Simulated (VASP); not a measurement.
# VS2: X-ray absorption with a core hole

What does the core hole do to the absorption edge in VS2? The cell has space group P-3m1, a computed entry that need not be the common form of this compound. The start is a computed cell from the Materials Project.

Program: VASP 6.6.1. Level of theory: LDA, spin-polarised from an antiferromagnetic start; plane waves and PAW (S, V_sv, S), in the first sound run; inputs show where later runs differ. Results are calculated unless marked as measured.

### Step 1. Set-up

The structure is trigonal, space group P-3m1 (No. 164). The conventional cell has a = 3.270 Å, b = 3.270 Å, c = 5.933 Å, α = 90.00°, β = 90.00°, γ = 120.00°. Nearest to S lie 3 V at 2.36 Å. V has 6 S at 2.36 Å nearest. Farther neighbours and most contacts between anions are not listed.

Coordinates:

```cif
data_structure
_symmetry_space_group_name_H-M 'P 1'
_symmetry_Int_Tables_number 1
_cell_length_a 6.5393
_cell_length_b 6.5393
_cell_length_c 6.7744
_cell_angle_alpha 118.859
_cell_angle_beta 103.965
_cell_angle_gamma 60.000
_cell_volume 219.72
loop_
_atom_site_label
_atom_site_type_symbol
_atom_site_fract_x
_atom_site_fract_y
_atom_site_fract_z
_atom_site_occupancy
S1 S 0.33333 0.71364 0.76062 1
V2 V 0.00000 0.00000 0.00000 1
V3 V 0.50000 0.00000 0.00000 1
V4 V 0.50000 0.50000 0.00000 1
V5 V 0.00000 0.50000 0.00000 1
S6 S 0.83333 0.71364 0.76062 1
S7 S 0.83333 0.21364 0.76062 1
S8 S 0.33333 0.21364 0.76062 1
S9 S 0.16667 0.78636 0.23938 1
S10 S 0.66667 0.78636 0.23938 1
S11 S 0.66667 0.28636 0.23938 1
S12 S 0.16667 0.28636 0.23938 1
```

### Step 2. Supercell without a hole

The cell without a hole gives, with ICORELEVEL = 1, the Kohn-Sham core levels of the initial state. It is a supercell, which puts a hole 6.5 Å from its nearest image.

The input, INCAR:

```
SYSTEM = VS2
PREC = Accurate
ENCUT = 400
EDIFF = 1E-05
NELM = 100
ISMEAR = 0
SIGMA = 0.05
LREAL = .FALSE.
ALGO = Normal
GGA = CA
NBANDS = 68
ISPIN = 2
MAGMOM = 0 2 2 -2 -2 0 0 0 0 0 0 0
LASPH = .TRUE.
LMAXMIX = 4
LWAVE = .FALSE.
LCHARG = .FALSE.
KPAR = 4
NCORE = 2
ICORELEVEL = 1
```

The input, POSCAR:

```
VS2
1.0
    3.2696652274      5.6632262978      0.0000000000
    6.5393304550      0.0000000000      0.0000000000
   -3.2696652275      0.0000000000     -5.9330717700
S V S
1 4 7
Direct
    0.3333333334      0.7136449983      0.7606233300
    0.0000000000      0.0000000000      0.0000000000
    0.5000000000      0.0000000000      0.0000000000
    0.5000000000      0.5000000000      0.0000000000
    0.0000000000      0.5000000000      0.0000000000
    0.8333333334      0.7136449983      0.7606233300
    0.8333333334      0.2136449983      0.7606233300
    0.3333333334      0.2136449983      0.7606233300
    0.1666666667      0.7863550017      0.2393766700
    0.6666666666      0.7863550017      0.2393766700
    0.6666666666      0.2863550017      0.2393766700
    0.1666666667      0.2863550017      0.2393766700
```

The input, KPOINTS:

```
Automatic mesh
0
Gamma
4 4 3
0 0 0
```

PAW data sets: S, V_sv and S (PBE family, release 64).

Run with:

```sh
> mpirun -np 8 vasp_std
```

Output:

```text
[banner, memory and clock lines left out]
running    8 mpi-ranks, on    1 nodes
 distrk:  each k-point on    2 cores,    4 groups
 distr:  one band on    2 cores,    1 groups

 POSCAR found type information on POSCAR S V S
 POSCAR found :  3 types and      12 ions
|                                                                             |
|               ----> ADVICE to this user running VASP <----                  |
|                                                                             |
|     You enforced a specific xc type in the INCAR file but a different       |
|     [... a line on the potential file left out ...]
|     I HOPE YOU KNOW WHAT YOU ARE DOING!                                     |
|                                                                             |

 LDA part: xc-table for (Slater(with rela. corr.)+CA(PZ))
 , standard interpolation
|                                                                             |
|           W    W    AA    RRRRR   N    N  II  N    N   GGGG   !!!           |
|           W    W   A  A   R    R  NN   N  II  NN   N  G    G  !!!           |
|           W    W  A    A  R    R  N N  N  II  N N  N  G       !!!           |
|           W WW W  AAAAAA  RRRRR   N  N N  II  N  N N  G  GGG   !            |
|           WW  WW  A    A  R   R   N   NN  II  N   NN  G    G                |
|           W    W  A    A  R    R  N    N  II  N    N   GGGG   !!!           |
|                                                                             |
|     Your reciprocal lattice and k-lattice belong to different lattice       |
|     classes:                                                                |
|                                                                             |
|        The reciprocal lattice is body-centered orthorhombic,                |
|        whereas your k-lattice is base-centered monoclinic.                  |
|                                                                             |
|     Results are often still useful ...                                      |
|                                                                             |

 POSCAR, INCAR and KPOINTS ok, starting setup
 FFT: planning ... GRIDC
 FFT: planning ... GRID_SOFT
 FFT: planning ... GRID
 WAVECAR not read
 entering main loop
       N       E                     dE             d eps       ncg     rms          rms(c)
DAV:   1     0.980139613371E+03    0.98014E+03   -0.45201E+04  8024   0.118E+03
DAV:   2    -0.564423890249E+01   -0.98578E+03   -0.93710E+03  7840   0.375E+02
DAV:   3    -0.985862847979E+02   -0.92942E+02   -0.89867E+02  8860   0.109E+02
DAV:   4    -0.101697587034E+03   -0.31113E+01   -0.30943E+01  8368   0.187E+01
DAV:   5    -0.101761502558E+03   -0.63916E-01   -0.63890E-01  8364   0.300E+00    0.511E+01
DAV:   6    -0.109949317278E+03   -0.81878E+01   -0.10185E+02  8244   0.638E+01    0.540E+01
DAV:   7    -0.921189313418E+02    0.17830E+02   -0.14983E+02  8096   0.736E+01    0.237E+01
DAV:   8    -0.897205660689E+02    0.23984E+01   -0.17170E+01  7136   0.144E+01    0.134E+01
DAV:   9    -0.882788614781E+02    0.14417E+01   -0.16555E+00  8432   0.774E+00    0.388E+00
DAV:  10    -0.882126296346E+02    0.66232E-01   -0.22803E-01  7724   0.220E+00    0.193E+00
DAV:  11    -0.882520653420E+02   -0.39436E-01   -0.27006E-01  8560   0.264E+00    0.287E+00
DAV:  12    -0.881990664993E+02    0.52999E-01   -0.21566E-01  8496   0.191E+00    0.718E-01
DAV:  13    -0.882035391355E+02   -0.44726E-02   -0.39411E-02  8504   0.100E+00    0.975E-01
DAV:  14    -0.881977910796E+02    0.57481E-02   -0.25096E-02  8432   0.710E-01    0.256E-01
DAV:  15    -0.881975955977E+02    0.19548E-03   -0.12296E-03  7252   0.173E-01    0.173E-01
DAV:  16    -0.881975858649E+02    0.97328E-05   -0.45049E-04  7764   0.116E-01    0.609E-02
DAV:  17    -0.881975532299E+02    0.32635E-04   -0.75854E-05  6684   0.649E-02    0.282E-02
DAV:  18    -0.881975552027E+02   -0.19728E-05   -0.21390E-05  3760   0.309E-02
   1 F= -.88197555E+02 E0= -.88187533E+02  d E =-.200453E-01  mag=     0.0152
```

It took 68 s on 8 MPI ranks of AMD EPYC 9R45, shared host; peak memory 2.5 GiB.

The logs omit lines about the potential files and the build; timing stands in the text.

OUTCAR, selected parts (step 2):

```text
ion  position               nearest neighbor table
   1  0.333  0.714  0.761-   3 2.36   4 2.36   2 2.36
   2  0.000  0.000  0.000-   6 2.36   7 2.36   9 2.36  12 2.36  11 2.36   1 2.36
   3  0.500  0.000  0.000-   1 2.36  11 2.36  12 2.36   8 2.36  10 2.36   6 2.36
   4  0.500  0.500  0.000-   8 2.36  10 2.36   9 2.36   1 2.36  11 2.36   7 2.36
   5  0.000  0.500  0.000-   7 2.36   6 2.36  12 2.36   9 2.36  10 2.36   8 2.36
   6  0.833  0.714  0.761-   2 2.36   5 2.36   3 2.36
   7  0.833  0.214  0.761-   5 2.36   2 2.36   4 2.36
   8  0.333  0.214  0.761-   4 2.36   3 2.36   5 2.36
   9  0.167  0.786  0.239-   4 2.36   2 2.36   5 2.36
  10  0.667  0.786  0.239-   4 2.36   3 2.36   5 2.36
  11  0.667  0.286  0.239-   3 2.36   4 2.36   2 2.36
  12  0.167  0.286  0.239-   3 2.36   5 2.36   2 2.36

  LATTYP: Found a face centered orthorhombic cell.
 ALAT       =     6.5393304550
 B/A-ratio  =     1.7320508076
 C/A-ratio  =     1.8145808079

 Subroutine GETGRP returns: Found  2 space group operations
 (whereof  2 operations were pure point group operations)

The static configuration has the point symmetry C_1h.

 Found     26 irreducible k-points:

   k-points           NKPTS =     26   k-points in BZ     NKDIM =     26   number of bands    NBANDS=     68

   dimension x,y,z NGX =    48 NGY =   48 NGZ =   48
   dimension x,y,z NGXF=    96 NGYF=   96 NGZF=   96

   ENCUT  =  400.0 eV  29.40 Ry    5.42 a.u.  10.66 10.66 11.05*2*pi/ulx,y,z

   NELECT =     100.0000    total number of electrons

 k-points in reciprocal lattice and weights: Automatic mesh
   0.00000000  0.00000000  0.00000000       0.021
   0.25000000  0.00000000  0.00000000       0.042
   0.50000000  0.00000000  0.00000000       0.021
  -0.00000000  0.25000000 -0.00000000       0.042
   0.25000000  0.25000000 -0.00000000       0.042
   0.50000000  0.25000000 -0.00000000       0.042
  -0.25000000  0.25000000 -0.00000000       0.042
  -0.00000000  0.50000000 -0.00000000       0.021
   0.25000000  0.50000000 -0.00000000       0.042
[...]
0.50000000 -0.25000000  0.33333333       0.042
  -0.25000000 -0.25000000  0.33333333       0.042

 the core state eigenenergies are
   1-  1s  -2393.9139  2s   -200.0208  2p   -144.7902
   2-  1s  -5353.9804  2s   -592.4232  2p   -492.9221
   3-  1s  -5353.9825  2s   -592.4253  2p   -492.9242
   4-  1s  -5353.9848  2s   -592.4273  2p   -492.9263
   5-  1s  -5353.9825  2s   -592.4254  2p   -492.9242
   6-  1s  -2393.9139  2s   -200.0208  2p   -144.7903
   7-  1s  -2393.9142  2s   -200.0210  2p   -144.7905
   8-  1s  -2393.9139  2s   -200.0209  2p   -144.7903
   9-  1s  -2393.9142  2s   -200.0210  2p   -144.7905
  10-  1s  -2393.9139  2s   -200.0209  2p   -144.7903
  11-  1s  -2393.9139  2s   -200.0208  2p   -144.7902
  12-  1s  -2393.9139  2s   -200.0208  2p   -144.7902

 E-fermi :   5.4444

 spin component 1
 k-point     1 :       0.0000    0.0000    0.0000
  band No.  band energies     occupation
    ...
     47       4.6529      1.00000
     48       4.8323      1.00000
     49       4.9561      1.00000
     50       5.1986      1.00000
     51       5.2025      1.00000
     52       5.4995      0.05973
     53       5.6594      0.00000
     54       5.6605      0.00000
     55       6.1426      0.00000
     56       6.1433      0.00000
    ...

 k-point     2 :       0.2500    0.0000    0.0000
  band No.  band energies     occupation
    ...
     48       4.9558      1.00000
     49       5.0153      1.00000
     50       5.2853      1.00000
     51       5.2879      1.00000
     52       5.3378      0.99872
     53       6.0528      0.00000
     54       6.1521      0.00000
     55       6.2061      0.00000
     56       6.2065      0.00000
     57       6.2161      0.00000
    ...

 k-point     3 :       0.5000    0.0000    0.0000
  band No.  band energies     occupation
    ...
     46       4.0129      1.00000
     47       4.3700      1.00000
     48       4.3700      1.00000
     49       5.1563      1.00000
     50       5.1570      1.00000
     51       5.8335      0.00000
     52       5.8343      0.00000
     53       6.0587      0.00000
     54       6.0594      0.00000
     55       6.3402      0.00000
    ...

 k-point     4 :      -0.0000    0.2500   -0.0000
  band No.  band energies     occupation
    ...
     47       4.5535      1.00000
     48       4.5992      1.00000
     49       4.9576      1.00000
     50       5.2582      1.00000
     51       5.4437      0.50844
     52       5.5587      0.00061
     53       6.1288      0.00000
     54       6.1583      0.00000
     55       6.1788      0.00000
     56       6.2381      0.00000
    ...

 k-point     5 :       0.2500    0.2500   -0.0000
  band No.  band energies     occupation
    ...
     47       4.5944      1.00000
     48       4.6637      1.00000
     49       4.7518      1.00000
     50       5.4042      0.87218
     51       5.4088      0.84309
     52       5.4518      0.41686
     53       6.1720      0.00000
     54       6.1742      0.00000
     55       6.2083      0.00000
     56       6.2363      0.00000
    ...

 k-point     6 :       0.5000    0.2500   -0.0000
  band No.  band energies     occupation
    ...
     47       3.9918      1.00000
     48       4.5854      1.00000
     49       5.3404      0.99837
     50       5.3623      0.98990
     51       5.4159      0.79018
     52       5.8204      0.00000
     53       6.2279      0.00000
     54       6.2299      0.00000
     55       6.2676      0.00000
     56       6.3334      0.00000
    ...

  Total      -15.0850658    -14.9707719     -6.3239242      0.1419670      0.0778525     -0.1063058
  in kB     -109.9970378   -109.1636314    -46.1126875      1.0351924      0.5676834     -0.7751593
  external PRESSURE =     -88.4244522 kB  Pullay stress =       0.0000000 kB

  energy-cutoff  :      400.00
  volume of cell :      219.72
      direct lattice vectors                 reciprocal lattice vectors
     3.269665227  5.663226298  0.000000000     0.000000000  0.176577793  0.000000000
     6.539330455  0.000000000  0.000000000     0.152920854 -0.088288896 -0.084273378
    -3.269665227  0.000000000 -5.933071770     0.000000000  0.000000000 -0.168546756

 POSITION                                       TOTAL-FORCE (eV/Angst)
 -----------------------------------------------------------------------------------
      3.26967      1.88774     -4.51283        -0.010422      0.006546     -0.189066
      0.00000      0.00000      0.00000         0.000001     -0.000000     -0.000001
      1.63483      2.83161      0.00000        -0.000000     -0.000002      0.000000
      4.90450      2.83161      0.00000         0.000000      0.000001      0.000001
      3.26967      0.00000      0.00000        -0.000001      0.000001     -0.000001
      4.90450      4.71936     -4.51283        -0.010149      0.005365     -0.188543
      1.63483      4.71936     -4.51283        -0.009751      0.004821     -0.188895
     -0.00000      1.88774     -4.51283        -0.009501      0.006301     -0.189251
      4.90450      0.94387     -1.42024         0.009751     -0.004821      0.188893
      6.53933      3.77548     -1.42024         0.009500     -0.006302      0.189248
      3.26967      3.77548     -1.42024         0.010423     -0.006546      0.189064
      1.63483      0.94387     -1.42024         0.010150     -0.005365      0.188549
 -----------------------------------------------------------------------------------
    total drift:                               -0.000003     -0.000000      0.000002

  FREE ENERGIE OF THE ION-ELECTRON SYSTEM (eV)
  ---------------------------------------------------
  free  energy   TOTEN  =       -88.1975552027 eV

  energy  without entropy=      -88.1775099192  energy(sigma->0) =      -88.18753256

[... 6 further parts left out ...]
```

The magnetic state follows from one typed start and may not be the lowest. The k-mesh is coarse for a metal. These are scalar-relativistic Kohn-Sham levels of the ground state, with no core hole, so they are not binding energies. The PAW data sets were made with PBE, though LDA sets exist; this is a small mismatch.

Numbers from this step:

| Property | Result |
| --- | --- |
| free energy (TOTEN) | -88.1976 eV |
| energy at zero smearing | -88.1875 eV |
| Fermi energy | 5.444 eV |
| pressure | -8.842 GPa |
| moment of the cell, from the last line of the log | 0.0152 μB |

The two shallowest core shells, for the first atom of each element alone. Core levels, by row:

```
atom  shell  level below the Fermi level (eV)
  S1     2s                             205.5
  S1     2p                             150.2
  V2     2s                             597.9
  V2     2p                             498.4
```

(Part 1 of 3 ends here.)

[Lines on the potential files, build, host, timing and source positions are cut from VASP's logs without a mark.]

[Logs are printed without paths, hosts, clocks, repeated set-up lines and the standing remarks that a program may print on its own settings, such as how far it seeks lower states.]

[Hosts, paths, dates, database ids (printed as entryN), source tags and the programs' standing remarks are cut or masked in the printed files.]
